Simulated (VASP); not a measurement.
# PPt (Cc) in VASP: single point with PBE

Aim: the single point of PPt with PBE.

Everything below comes from runs of VASP 6.6.1. Logs are shortened: lines on timing, memory, paths and dates and some standing lists are left out, and cuts for length are marked.

### 1 The cell of the first run

It takes space group Cc (No. 9, monoclinic). Conventional cell: a = 4.059 Å, b = 6.431 Å, c = 6.739 Å, α = 90.00°, β = 92.53°, γ = 90.00°. Within 3.1 Å of P (site symmetry 1) lie 4 Pt at 2.36 to 2.52 Å. Within 3.1 Å of Pt (site symmetry 1) lie 4 P at 2.36 to 2.52 Å.

### 2 Single point, PBE (strained and its atoms moved)

Contents of INCAR:

```
ALGO = Normal
EDIFF = 1E-7
ENCUT = 520
GGA = PE
ISIF = 2
ISMEAR = 0
LASPH = True
LCHARG = False
LREAL = False
LWAVE = False
NBANDS = 23
NELM = 100
PREC = Accurate
SIGMA = 0.1
```

Contents of KPOINTS:

```
k-points
0
Gamma
  12 12 6
```

Contents of POSCAR:

```
PPt
1.0
    3.7991732727     -0.1497211142     -0.0443548801
   -2.0292489248      3.5147686521      0.0886941940
   -0.0752918546      0.1303788064      6.7375090772
P Pt
2 2
Direct
    0.6635511293      0.3285786186      0.5121977499
    0.3364488707      0.6650274993      0.0121977499
    0.6702277252      0.3383107986      0.8628042501
    0.3297722748      0.6680830835      0.3628042501
```

Potentials or basis: VASP PAW PBE potentials, release 64 (P, Pt).

Command:

```console
cat potpaw_PBE.64/P/POTCAR potpaw_PBE.64/Pt/POTCAR > POTCAR
mpirun -np 1 vasp_std > vasp.out
```

OUTCAR:

```text
EDIFF = 1E-7
   ENCUT = 520
   GGA = PE
   ISIF = 2
   ISMEAR = 0
   LASPH = True
   LREAL = False
   NELM = 100
   PREC = Accurate

 ion  position               nearest neighbor table
   1  0.664  0.329  0.512-   3 2.36   4 2.37   4 2.49   4 2.52
   2  0.336  0.665  0.012-   4 2.36   3 2.37   3 2.49   3 2.52
   3  0.670  0.338  0.863-   1 2.36   2 2.37   2 2.49   2 2.52
   4  0.330  0.668  0.363-   2 2.36   1 2.37   1 2.49   1 2.52

  LATTYP: Found a base centered monoclinic cell.
 ALAT       =     4.0594724456
 B/A-ratio  =     1.5841081110
 C/A-ratio  =     1.6601149889
 COS(beta)  =    -0.0441784712

  Lattice vectors:

 A1 = (  -1.7699243479,  -3.3650475379,  -0.0443393139)
 A2 = (   3.7991732727,  -0.1497211142,  -0.0443548801)
 A3 = (  -0.0752918546,   0.1303788064,   6.7375090772)

Analysis of symmetry for initial positions (statically):
=====================================================================
 Subroutine PRICEL returns:
 Original cell was already a primitive cell.

 Routine SETGRP: Setting up the symmetry group for a
 base centered monoclinic supercell.

 Subroutine GETGRP returns: Found  2 space group operations
 (whereof  1 operations were pure point group operations)
 out of a pool of  4 trial point group operations.

The static configuration has the point symmetry C_1 .
 The point group associated with its full space group is C_1h.

Analysis of symmetry for dynamics (positions and initial velocities):
=====================================================================
 Subroutine PRICEL returns:
 Original cell was already a primitive cell.

 Routine SETGRP: Setting up the symmetry group for a
 base centered monoclinic supercell.

 Subroutine GETGRP returns: Found  2 space group operations
 (whereof  1 operations were pure point group operations)
 out of a pool of  4 trial point group operations.

The dynamic configuration has the point symmetry C_1 .
 The point group associated with its full space group is C_1h.

 Subroutine INISYM returns: Found  2 space group operations
 (whereof  1 operations are pure point group operations),
 and found     1 'primitive' translations

----------------------------------------------------------------------------------------

                                     Primitive cell

  volume of cell :      87.8775

  direct lattice vectors                    reciprocal lattice vectors
     3.799173273 -0.149721114 -0.044354880     0.269343452  0.155505213  0.000000710
    -2.029248925  3.514768652  0.088694194     0.011413214  0.291242159 -0.005508339
    -0.075291855  0.130378806  6.737509077     0.001622916 -0.002810248  0.148495323

[... 90 lines left out ...]
   NSW    =      0    number of steps for IOM
   IBRION =     -1    ionic relax: 0-MD 1-quasi-New 2-CG
   NFREE  =      0    steps in history (QN), initial steepest desc. (CG)
   ISIF   =      2    stress and relaxation
   ISYM   =      2    0-nonsym 1-usesym 2-fastsym
   POTIM  = 0.5000    time-step for ionic-motion
   TEBEG  =    0.0;   TEEND  =   0.0 temperature during run
   PSTRESS=    0.0 pullay stress
   NELECT =      30.0000    total number of electrons
   NUPDOWN=      -1.0000    fix difference up-down
   EMIN   =  10.00;   EMAX   =-10.00  energy-range for DOS
   EFERMI =   0.00;   METHOD = LEGACY
   ISMEAR =     0;   SIGMA  =   0.10  broadening in eV -4-tet -1-fermi 0-gaus
   EFERMI_NEDOS =   21; number of points for ismear=-14 and -15
   IALGO  =     38    algorithm
   IMIX   =      4    mixing-type and parameters
     AMIX     =   0.40;   BMIX     =  1.00
     AMIX_MAG =   1.60;   BMIX_MAG =  1.00
  volume/ion in A,a.u.               =      21.97       148.26
  Fermi-wavevector in a.u.,A,eV,Ry     =   1.144167  2.162162 17.811632  1.309118
  Thomas-Fermi vector in A             =   2.280860
   LORBIT       =      0    0 simple, 1 ext, 2 COOP (PROOUT), +10 PAW based schemes
   GGA     = PE    functional components
   LHFCALC =     F    Hartree Fock is set to
   AEXX    =    0.0000 exact exchange contribution
   IVDW    =     0    specifies the selected vdW correction
   LEPSILON=     F    determine dielectric tensor
   LRPA    =     F    only Hartree local field effects (RPA)
 non-spin polarized calculation
 Gauss-broadening in eV      SIGMA  =   0.10
  energy-cutoff  :      520.00
  volume of cell :       87.88
 maximum number of plane-waves:      2394
   NGX = 15   NGY = 15   NGZ = 25

 number of electron      29.9999999 magnetization

 Free energy of the ion-electron system (eV)
  ---------------------------------------------------
  ext. energy  EPLUGINS =         0.00000000
  ---------------------------------------------------
  free energy    TOTEN  =       -23.67940713 eV

  energy without entropy =      -23.66890467  energy(sigma->0) =      -23.67415590

 E-fermi :   5.4385     XC(G=0): -10.0833

 val. band max:        5.4336469168   @ k =   0.5000  -0.0833   0.3333
 cond. band min:       5.4405420934   @ k =  -0.1667   0.2500   0.3333
 fundamental gap:      0.0068951766
 Fermi energy:         5.4385311649

 k-point     1 :       0.0000    0.0000    0.0000
  band No.  band energies     occupation
      1      -6.5789      2.00000
      2      -5.4511      2.00000
      3      -0.1035      2.00000
      4       0.1178      2.00000
      5       0.5852      2.00000
      6       0.6234      2.00000
[... 613 lines left out ...]
     22      12.7890      0.00000
     23      13.4920      0.00000

 [... further k-points ...]

------------------------ aborting loop because EDIFF is reached ----------------------------------------

  FORCE on cell =-STRESS in cart. coord.  units (eV):
  Direction    XX          YY          ZZ          XY          YZ          ZX
  --------------------------------------------------------------------------------------
  -------------------------------------------------------------------------------------
  Total       -6.4192092     -7.5514469     -6.7308399      0.9805230     -0.0395603      0.0228741
  in kB     -117.0346758   -137.6775709   -122.7163095     17.8768424     -0.7212621      0.4170393
  external PRESSURE =    -125.8095187 kB  Pullay stress =       0.0000000 kB

 VOLUME and BASIS-vectors are now :
 -----------------------------------------------------------------------------
  energy-cutoff  :      520.00
  volume of cell :       87.88
      direct lattice vectors                 reciprocal lattice vectors
     3.799173273 -0.149721114 -0.044354880     0.269343452  0.155505213  0.000000710
    -2.029248925  3.514768652  0.088694194     0.011413214  0.291242159 -0.005508339
    -0.075291855  0.130378806  6.737509077     0.001622916 -0.002810248  0.148495323

 POSITION                                       TOTAL-FORCE (eV/Angst)
 -----------------------------------------------------------------------------------
      1.81561      1.12231      3.45065        -0.240295     -0.044185     -0.699728
     -0.07220      2.28863      0.12624         0.158415      0.186011     -0.699729
      1.79483      1.20123      5.81343        -0.134956     -0.172467      0.699729
     -0.13016      2.34609      2.48903         0.216835      0.030641      0.699728
 -----------------------------------------------------------------------------------
    total drift:                               -0.000224      0.000080      0.000883

  FREE ENERGIE OF THE ION-ELECTRON SYSTEM (eV)
  ---------------------------------------------------
  free  energy   TOTEN  =       -23.6794071311 eV

  energy  without entropy=      -23.6689046679  energy(sigma->0) =      -23.67415590
```

OSZICAR:

```text
N       E                     dE             d eps       ncg     rms          rms(c)
DAV:   1     0.138294469538E+03    0.13829E+03   -0.13676E+04 11132   0.116E+03
DAV:   2    -0.188418141240E+02   -0.15714E+03   -0.14657E+03 12973   0.224E+02
DAV:   3    -0.248255494767E+02   -0.59837E+01   -0.58855E+01 14133   0.426E+01
DAV:   4    -0.249062465111E+02   -0.80697E-01   -0.80662E-01 12799   0.560E+00
DAV:   5    -0.249078862477E+02   -0.16397E-02   -0.16395E-02 14441   0.792E-01    0.137E+01
DAV:   6    -0.239067106516E+02    0.10012E+01   -0.56717E+00 11461   0.183E+01    0.710E+00
DAV:   7    -0.237123997542E+02    0.19431E+00   -0.77690E-01 11587   0.745E+00    0.406E+00
DAV:   8    -0.236834370063E+02    0.28963E-01   -0.84934E-02 13078   0.158E+00    0.696E-01
DAV:   9    -0.236794103055E+02    0.40267E-02   -0.82817E-03 13407   0.706E-01    0.334E-01
DAV:  10    -0.236794311268E+02   -0.20821E-04   -0.24200E-03 13169   0.234E-01    0.758E-02
DAV:  11    -0.236794115484E+02    0.19578E-04   -0.18737E-04 13442   0.885E-02    0.323E-02
DAV:  12    -0.236794087809E+02    0.27675E-05   -0.12121E-05 13659   0.235E-02    0.181E-02
DAV:  13    -0.236794071835E+02    0.15974E-05   -0.41221E-06 13008   0.109E-02    0.469E-03
DAV:  14    -0.236794071311E+02    0.52395E-07   -0.33998E-07 13200   0.334E-03
   1 F= -.23679407E+02 E0= -.23674156E+02  d E =-.105025E-01
```

stdout:

```text
POSCAR found type information on POSCAR P Pt
 POSCAR found :  2 types and       4 ions
 scaLAPACK will be used
 LDA part: xc-table for (Slater+PW92), standard interpolation
 POSCAR, INCAR and KPOINTS ok, starting setup
 FFT: planning ... GRIDC
 FFT: planning ... GRID_SOFT
 FFT: planning ... GRID
 WAVECAR not read
 entering main loop
```

Run time: 5.6 min. Hardware: 1 thread of Intel Xeon Platinum 8488C (Sapphire Rapids), shared host; peak memory 0.51 GiB.

What came out:

| Item | Value |
| --- | --- |
| Free energy | -23.6794 eV |
| Pressure | -12.6 GPa |
| Largest force | 0.741 eV/Å |
| Band gap on the k mesh | zero (bands 15 and 16 overlap by 3.04 eV) |

Forces on the atoms (eV/Å):
```
P   -0.240 -0.044 -0.700
P    0.158  0.186 -0.700
Pt  -0.135 -0.172  0.700
Pt   0.217  0.031  0.700
```

Caveat: the cell differs from its parent crystal (strained and its atoms moved); the cell stands under tension; spin-orbit coupling is left out, which moves the levels of the heavy elements.
